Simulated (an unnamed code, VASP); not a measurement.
# Cross-check of B2O3 between VASP and the unnamed code

One calculation is typed for both programs; each brings its own data sets. How far apart do they land? The structure shown comes from an earlier run, which isn't shown and may have moved the atoms alone.

Method: plane waves, with VASP 6.6.1 beside it; PBEsol, in the unnamed code.

## Step 1: Set-up

It takes space group Cmc2_1 (No. 36, orthorhombic). The conventional cell has a = 7.851 Å, b = 4.634 Å, c = 4.148 Å, α = 90.00°, β = 90.00°, γ = 90.00°. Nearest to B lie 4 O at 1.39 to 1.52 Å. Nearest to O lie 2 B at 1.39 Å. Nearest to O lie 3 B at 1.50 to 1.52 Å. Farther neighbours and most contacts between anions are not listed.

## Step 2: unnamed code: elastic constants, PBEsol

The unnamed code runs on its default PAW (the set named soft_2) files.

Elastic constants are differences of stresses under small strains, so they test the stress and the mesh.

input.yaml

```yaml
crystal:
  lattice:
    - [3.9255630857, -2.3172164601, 0.0]
    - [3.9255630857, 2.3172164601, 0.0]
    - [0.0, 0.0, 4.1480326792]
  atoms:
    - { symbol: B, position: [0.3242731286, 0.0060144753, 0.4323944448] }
    - { symbol: B, position: [0.6757268714, 0.9939855247, 0.9323944448] }
    - { symbol: B, position: [0.0060144753, 0.3242731286, 0.9323944448] }
    - { symbol: B, position: [0.9939855247, 0.6757268714, 0.4323944448] }
    - { symbol: O, position: [0.2468883099, 0.7531116901, 0.5003019256] }
    - { symbol: O, position: [0.7531116901, 0.2468883099, 1.0003019256] }
    - { symbol: O, position: [0.6605437196, 0.9214355646, 0.5811535974] }
    - { symbol: O, position: [0.3394562804, 0.0785644354, 0.0811535974] }
    - { symbol: O, position: [0.9214355646, 0.6605437196, 0.0811535974] }
    - { symbol: O, position: [0.0785644354, 0.3394562804, 0.5811535974] }
kpoints:
  mp_grid: { grid: [6, 6, 6] }
hamiltonian:
  xc: pbesol
scf:
  occupations: { method: gaussian, width: 0.02 }
output:
  forces: true
  stress: true
  eigenvalues: true
basis:
  ecutwfc: 290.0
elastic:
  mode: relaxed_ion
  stencil: two_point
```

On the command line:

```console
$ dft run input.yaml --threads 8 --pin off --max-ram 16384MiB --backend cpu --events-out ev --progress --plain --runs-dir out
```

Numbers of over 12 decimals in the logs are rounded to 6 here.

Output:

```text
Warning: basis.ecutwfc = 290 eV is below the records' recommended 420 eV, and the density's cutoff is lower with it unless basis.ecutrho_ratio is high enough to keep the records' density cutoff: compare with a run at a higher cutoff
Engine: dft, aarch64-unknown-linux-gnu
Pseudopotentials: kind: paw
Pseudopotential: B, paw, valence charge 3, recommended cutoff 420 eV (normal), B.paw
Pseudopotential: O, paw, valence charge 6, recommended cutoff 420 eV (normal), O.paw
Functional definition: PBEsol
  exchange = pbesol_x
  correlation = pbesol_c
Crystal: 10 atoms, lattice volume = 75.464 Å³
Basis set: ecut = 290 eV, 855 PW (Γ), exchange–correlation on 54×54×48 points (8 copies of the dense FFT grid, shifted against one another)
Bands: 34, of which v1, the nominal top of the filled ones, is band 24 counted from 1 (23 counted from 0)
Symmetry: 4 space group operations
Space group: Cmc21 (ITA 36), of the structure as read, at distance tolerance 4.2e-5 Å
k-points: 52 of 216 (time reversal used)
Non-local potential: B, projectors of the file, l = 0: 2, l = 1: 2, l = 2: 1
Non-local potential: O, projectors of the file, l = 0: 2, l = 1: 2, l = 2: 1
PAW form: soft (Blöchl's): semilocal exchange-correlation on the pseudo side does not see the compensation charge
PAW frozen core: B, regenerated for the run's functional, and the local potential with it (the file was generated under x = pbe(κ = 0.804, μ = 0.219515), c = pbe(β = 0.066725))
PAW frozen core: O, regenerated for the run's functional, and the local potential with it (the file was generated under x = pbe(κ = 0.804, μ = 0.219515), c = pbe(β = 0.066725))
PAW one-centre angular grid: B, 110 points (default); XC on 64 Gauss nodes
PAW one-centre angular grid: O, 110 points (default); XC on 64 Gauss nodes
Initial density: superposition of atomic densities (neutral atoms: chi_scale 0, normalization atom), corrected by the library's trained network
Initial wavefunctions: pseudopotential atomic-orbital guess
Functional: x = pbesol(κ = 0.804, μ = 0.123457), c = pbesol(β = 0.046)
SCF iter   1: F=—  HF=-3981.324690 eV  |F-HF|=—  |Δ(HF+E_count)|=         —  Δρ=3.48e-2  dr2=3.14e-1  ethr=1.77e-3  ⟨swp⟩=6.2  Hψ=7892  notcnv=0  defer=2
preconditioner: auto → Resta (q_TF=auto, 2.530 Å⁻¹)  ε∞=3.4  [insulator: Δε(μ)=8.153 eV  Ē_g=19.188 eV  σ=0.020 eV  W_gap=1.00  n_scr=20 (ndim 8)  ℏωp=29.6 eV  f_vac=0.040  D(μ)=0.00/eV (n_scr^D=0)  ε∞_Penn≈3.4]
SCF iter   2: F=—  HF=-3981.233959 eV  |F-HF|=—  |Δ(HF+E_count)|=   9.07e-2  Δρ=1.08e-2  dr2=1.74e-2  ethr=6.54e-4  ⟨swp⟩=2.2  Hψ=3432  notcnv=0  defer=200
SCF iter   3: F=—  HF=-3981.239920 eV  |F-HF|=—  |Δ(HF+E_count)|=   5.96e-3  Δρ=4.71e-3  dr2=3.46e-3  ethr=3.62e-5  ⟨swp⟩=2.5  Hψ=2884  notcnv=0  defer=200
SCF iter   4: F=—  HF=-3981.241867 eV  |F-HF|=—  |Δ(HF+E_count)|=   1.95e-3  Δρ=1.99e-4  dr2=1.00e-5  ethr=7.21e-6  ⟨swp⟩=2.0  Hψ=2795  notcnv=0  defer=200
SCF iter   5: F=—  HF=-3981.242055 eV  |F-HF|=—  |Δ(HF+E_count)|=   1.88e-4  Δρ=7.52e-5  dr2=2.57e-6  ethr=2.08e-8  ⟨swp⟩=2.0  Hψ=2816  notcnv=0  defer=200
SCF iter   6: F=—  HF=-3981.242055 eV  |F-HF|=—  |Δ(HF+E_count)|=   1.33e-7  Δρ=2.26e-5  dr2=2.33e-7  ethr=5.36e-9  ⟨swp⟩=2.0  Hψ=2608  notcnv=0  defer=200
SCF iter   7: F=—  HF=-3981.242055 eV  |F-HF|=—  |Δ(HF+E_count)|=   9.48e-8  Δρ=4.04e-6  dr2=9.04e-9  ethr=4.84e-10  ⟨swp⟩=2.1  Hψ=2403  notcnv=0  defer=200
SCF iter   8: F=—  HF=-3981.242055 eV  |F-HF|=—  |Δ(HF+E_count)|=   1.25e-8  Δρ=8.60e-7  dr2=4.66e-10  ethr=1.88e-11  ⟨swp⟩=2.0  Hψ=2760  notcnv=0  defer=200
SCF iter   9: F=—  HF=-3981.242055 eV  |F-HF|=—  |Δ(HF+E_count)|=  2.96e-10  Δρ=1.64e-7  dr2=1.49e-11  ethr=9.70e-13 (applied; sched 1.00e-12)  ⟨swp⟩=2.0  Hψ=2627  notcnv=0  defer=200
SCF iter  10: F=—  HF=-3981.242055 eV  |F-HF|=—  |Δ(HF+E_count)|=  6.37e-12  Δρ=2.36e-8  dr2=4.58e-13  ethr=3.10e-14 (applied; sched 1.00e-12)  ⟨swp⟩=2.0  Hψ=2748  notcnv=0  defer=200
SCF iter  11: F=-3981.242055 eV  HF=-3981.242055 eV  |F-HF|=4.55e-13  |Δ(HF+E_count)|=    0.00e0  Δρ=9.16e-9  dr2=4.64e-14  ethr=1.00e-12  ⟨swp⟩=11.0  Hψ=7413  notcnv=0
SCF 1 converged in 11 iterations: F = -3981.242055 eV  dr2 = 4.64e-14
  greatest PAW one-centre occupation: 0.865 electrons in one spin orbital (limit 2), on the O atom at site 5 (counted from 0), in its partial waves of l = 0
relax step   1: F+E_penalty+E_count = -3981.24205530 eV  Δ(F+E_penalty+E_count) = +0.000e0 eV  max|allowed force component| = 2.905e-4 eV/Å  Δτ_max = 0.0000 Å  (11 SCF iters, accepted)
Initial density: handed on by an earlier stage of this run
Initial wavefunctions: pseudopotential atomic-orbital guess (no wavefunctions were taken with the density)
iter 1 solved again at ethr=4.75e-8 eV; its pass at ethr=3.10e-3 eV (dr2=2.28e-5 eV) is discarded
[...]
SCF iter   4: F=—  HF=-3981.241326 eV  |F-HF|=—  |Δ(HF+E_count)|=  7.59e-11  Δρ=5.75e-7  dr2=9.34e-11  ethr=4.85e-13 (applied; sched 1.00e-12)  ⟨swp⟩=1.0  Hψ=2720  notcnv=0
SCF iter   5: F=—  HF=-3981.241326 eV  |F-HF|=—  |Δ(HF+E_count)|=  5.14e-11  Δρ=3.71e-7  dr2=3.98e-11  ethr=1.95e-13 (applied; sched 1.00e-12)  ⟨swp⟩=1.0  Hψ=2720  notcnv=0
[...]
atom   2  B     -0.00004578     0.00002392    -0.00000652
  atom   3  B      0.00004578     0.00002392    -0.00000652
  atom   4  B     -0.00004578    -0.00002392    -0.00000652
  atom   5  O      0.00000000     0.00001951     0.00000553
  atom   6  O     -0.00000000    -0.00001951     0.00000553
  atom   7  O     -0.00000127    -0.00001336     0.00000394
  atom   8  O      0.00000127     0.00001336     0.00000394
  atom   9  O     -0.00000127     0.00001336     0.00000394
  atom  10  O      0.00000127    -0.00001336     0.00000394
  max |Σ_I F_I| component: 7.43e-7 eV/Å
--- Stress (GPa, compression-positive) ---
        0.023730      -0.000000      -0.000000
       -0.000000       0.004485       0.000000
       -0.000000       0.000000       0.003676
  P = ⅓ Tr σ = 0.0106 GPa (0.106 kbar)
--- Band table (eV; the first three rows and the last of 52) ---
  k-point 0: bands = [... 20 lower, 4.2758, 5.0751, 5.4192, 5.4335, 13.9988, 14.7075, 15.2614, 15.9240, ... 6 higher]
  k-point 1: bands = [... 20 lower, 4.6419, 4.7698, 5.4268, 5.5287, 14.4711, 14.9433, 15.4079, 15.8400, ... 6 higher]
  k-point 2: bands = [... 20 lower, 4.7215, 4.9804, 5.4860, 5.6849, 14.9048, 14.9528, 15.4680, 15.5161, ... 6 higher]
  k-point 51: bands = [... 20 lower, 4.4004, 4.4004, 5.1896, 5.1896, 14.9332, 14.9332, 15.0525, 15.0525, ... 6 higher]
--- Elastic constants: 6 strain directions × 2 members + reference (group order 4) ---
  dense FFT box of the reference and of every strained cell: 27×27×24
  strains applied: 11, 22, 33, 23, 13, 12; error gains: componentwise 1.00 (the most a stress slope's error grows in a printed constant), spectral 1.00 (1 for all six strains in a standard setting)
  reference relaxed by the batch: 3 steps; max|allowed force component| 2.90e-4 eV/Å at the deck's positions, 4.58e-5 at the last accepted step, 4.58e-5 by the solve of record
  largest displacement 1.9e-5 Å; the constants are those of the deck's cell at these positions:
  atoms:
    - { symbol: B, position: [0.324273, 0.00601432, 0.432395] }
    - { symbol: B, position: [0.675727, 0.993986, 0.932395] }
    - { symbol: B, position: [0.00601432, 0.324273, 0.932395] }
    - { symbol: B, position: [0.993986, 0.675727, 0.432395] }
    - { symbol: O, position: [0.246885, 0.753115, 0.500300] }
    - { symbol: O, position: [0.753115, 0.246885, 1.000300] }
    - { symbol: O, position: [0.660542, 0.921438, 0.581154] }
    - { symbol: O, position: [0.339458, 0.078562, 0.081154] }
    - { symbol: O, position: [0.921438, 0.660542, 0.081154] }
    - { symbol: O, position: [0.078562, 0.339458, 0.581154] }
  C = ∂σ_k/∂η_j (tension-positive GPa; Voigt order 11 22 33 23 13 12):
       491.499     51.068     40.737      0.000      0.000      0.000
        46.945    322.151     40.039     -0.000      0.000      0.000
        34.431     39.026    458.673      0.000     -0.000      0.000
        -0.000      0.000      0.000    185.128      0.000      0.000
         0.000      0.000     -0.000     -0.000    125.450      0.000
        -0.000     -0.000     -0.000      0.000     -0.000    152.550
  reference stress σ⁰ (GPa):     -0.024     -0.004     -0.004     -0.000      0.000      0.000
  C* (energy form; C + prestress term) asymmetry max|C*_kj − C*_jk| = 6.286e0 GPa — a small one proves nothing (zero by symmetry where the batch's group is 432, −43m or m−3m); a large one is finite-difference/SCF noise where every solve meets its electron count
  moduli (Voigt/Reuss/Hill, GPa): K = 169.40/164.34/166.87   G = 169.04/162.29/165.66   E = 373.42   ν = 0.127
  mechanically stable: yes (min eigenvalue of sym C = 125.45 GPa)
  strain η (Voigt 11):  stress-route row diagonal C_11 = 491.50 GPa, energy-path curvature d²(F+E_count+ΔE)/dδ²/Ω₀ = 366.87 GPa
         δ    σ_11 (GPa)             F (eV)   n_scf  n_hpsi   n_pw
    -2.000e-3      -0.9773       -3981.2540144      10   33560    857   relax 6 steps, max|allowed force component| 4.22e-5 eV/Å
     2.000e-3       0.9887       -3981.2460876      10   33784    861   relax 5 steps, max|allowed force component| 4.47e-5 eV/Å
  strain η (Voigt 22):  stress-route row diagonal C_22 = 322.15 GPa, energy-path curvature d²(F+E_count+ΔE)/dδ²/Ω₀ = 398.60 GPa
         δ    σ_22 (GPa)             F (eV)   n_scf  n_hpsi   n_pw
    -2.000e-3      -0.6793       -3981.2387416      10   33313    857   relax 6 steps, max|allowed force component| 8.79e-6 eV/Å
     2.000e-3       0.6093       -3981.2380730      10   32817    861   relax 4 steps, max|allowed force component| 3.38e-5 eV/Å
  strain η (Voigt 33):  stress-route row diagonal C_33 = 458.67 GPa, energy-path curvature d²(F+E_count+ΔE)/dδ²/Ω₀ = 631.05 GPa
         δ    σ_33 (GPa)             F (eV)   n_scf  n_hpsi   n_pw
    -2.000e-3      -0.9057       -3981.2440645      10   33608    857   relax 7 steps, max|allowed force component| 1.01e-5 eV/Å
     2.000e-3       0.9290       -3981.2438520      10   33432    863   relax 6 steps, max|allowed force component| 1.50e-5 eV/Å
  strain η (Voigt 23):  stress-route row diagonal C_44 = 185.13 GPa, energy-path curvature d²(F+E_count+ΔE)/dδ²/Ω₀ = 187.96 GPa
         δ    σ_23 (GPa)             F (eV)   n_scf  n_hpsi   n_pw
    -2.000e-3      -0.3703       -3981.2442437      10   43618    861   relax 5 steps, max|allowed force component| 2.05e-5 eV/Å
     2.000e-3       0.3703       -3981.2442437      10   43666    861   relax 5 steps, max|allowed force component| 2.84e-5 eV/Å
  strain η (Voigt 13):  stress-route row diagonal C_55 = 125.45 GPa, energy-path curvature d²(F+E_count+ΔE)/dδ²/Ω₀ = 138.60 GPa
         δ    σ_13 (GPa)             F (eV)   n_scf  n_hpsi   n_pw
    -2.000e-3      -0.2509       -3981.2420750      10   43051    859   relax 6 steps, max|allowed force component| 3.48e-5 eV/Å
     2.000e-3       0.2509       -3981.2420750      10   43494    859   relax 6 steps, max|allowed force component| 1.00e-5 eV/Å
  strain η (Voigt 12):  stress-route row diagonal C_66 = 152.55 GPa, energy-path curvature d²(F+E_count+ΔE)/dδ²/Ω₀ = 110.50 GPa
         δ    σ_12 (GPa)             F (eV)   n_scf  n_hpsi   n_pw
    -2.000e-3      -0.3051       -3981.2413258      10   51773    861   relax 7 steps, max|allowed force component| 4.75e-6 eV/Å
     2.000e-3       0.3051       -3981.2413258      10   51770    861   relax 6 steps, max|allowed force component| 2.71e-5 eV/Å
[key lines of the parts left out:]
SCF converged after 10 iterations
Free energy (F): -3981.242055 eV
Fermi energy:    9.864283 eV
```

Wall time 93 s (8 threads of Arm Neoverse V2, shared host); peak memory 0.52 GiB.

Reading the cycles: dr2 is the Hartree energy of the density residual (eV), the measure of convergence; HF is the Harris–Foulkes estimate of the energy, which meets the free energy F at convergence.

(Continued in part 2 of 2.)

[Lines on the potential files, build, host, timing and source positions are cut from VASP's logs without a mark.]

[Logs are printed without paths, hosts, clocks, repeated set-up lines and the standing remarks that a program may print on its own settings, such as how far it seeks lower states.]

[Hosts, paths, dates, database ids (printed as entryN), source tags and the programs' standing remarks are cut or masked in the printed files.]

[VASP runs that did not converge can be left out without a line of their own.]
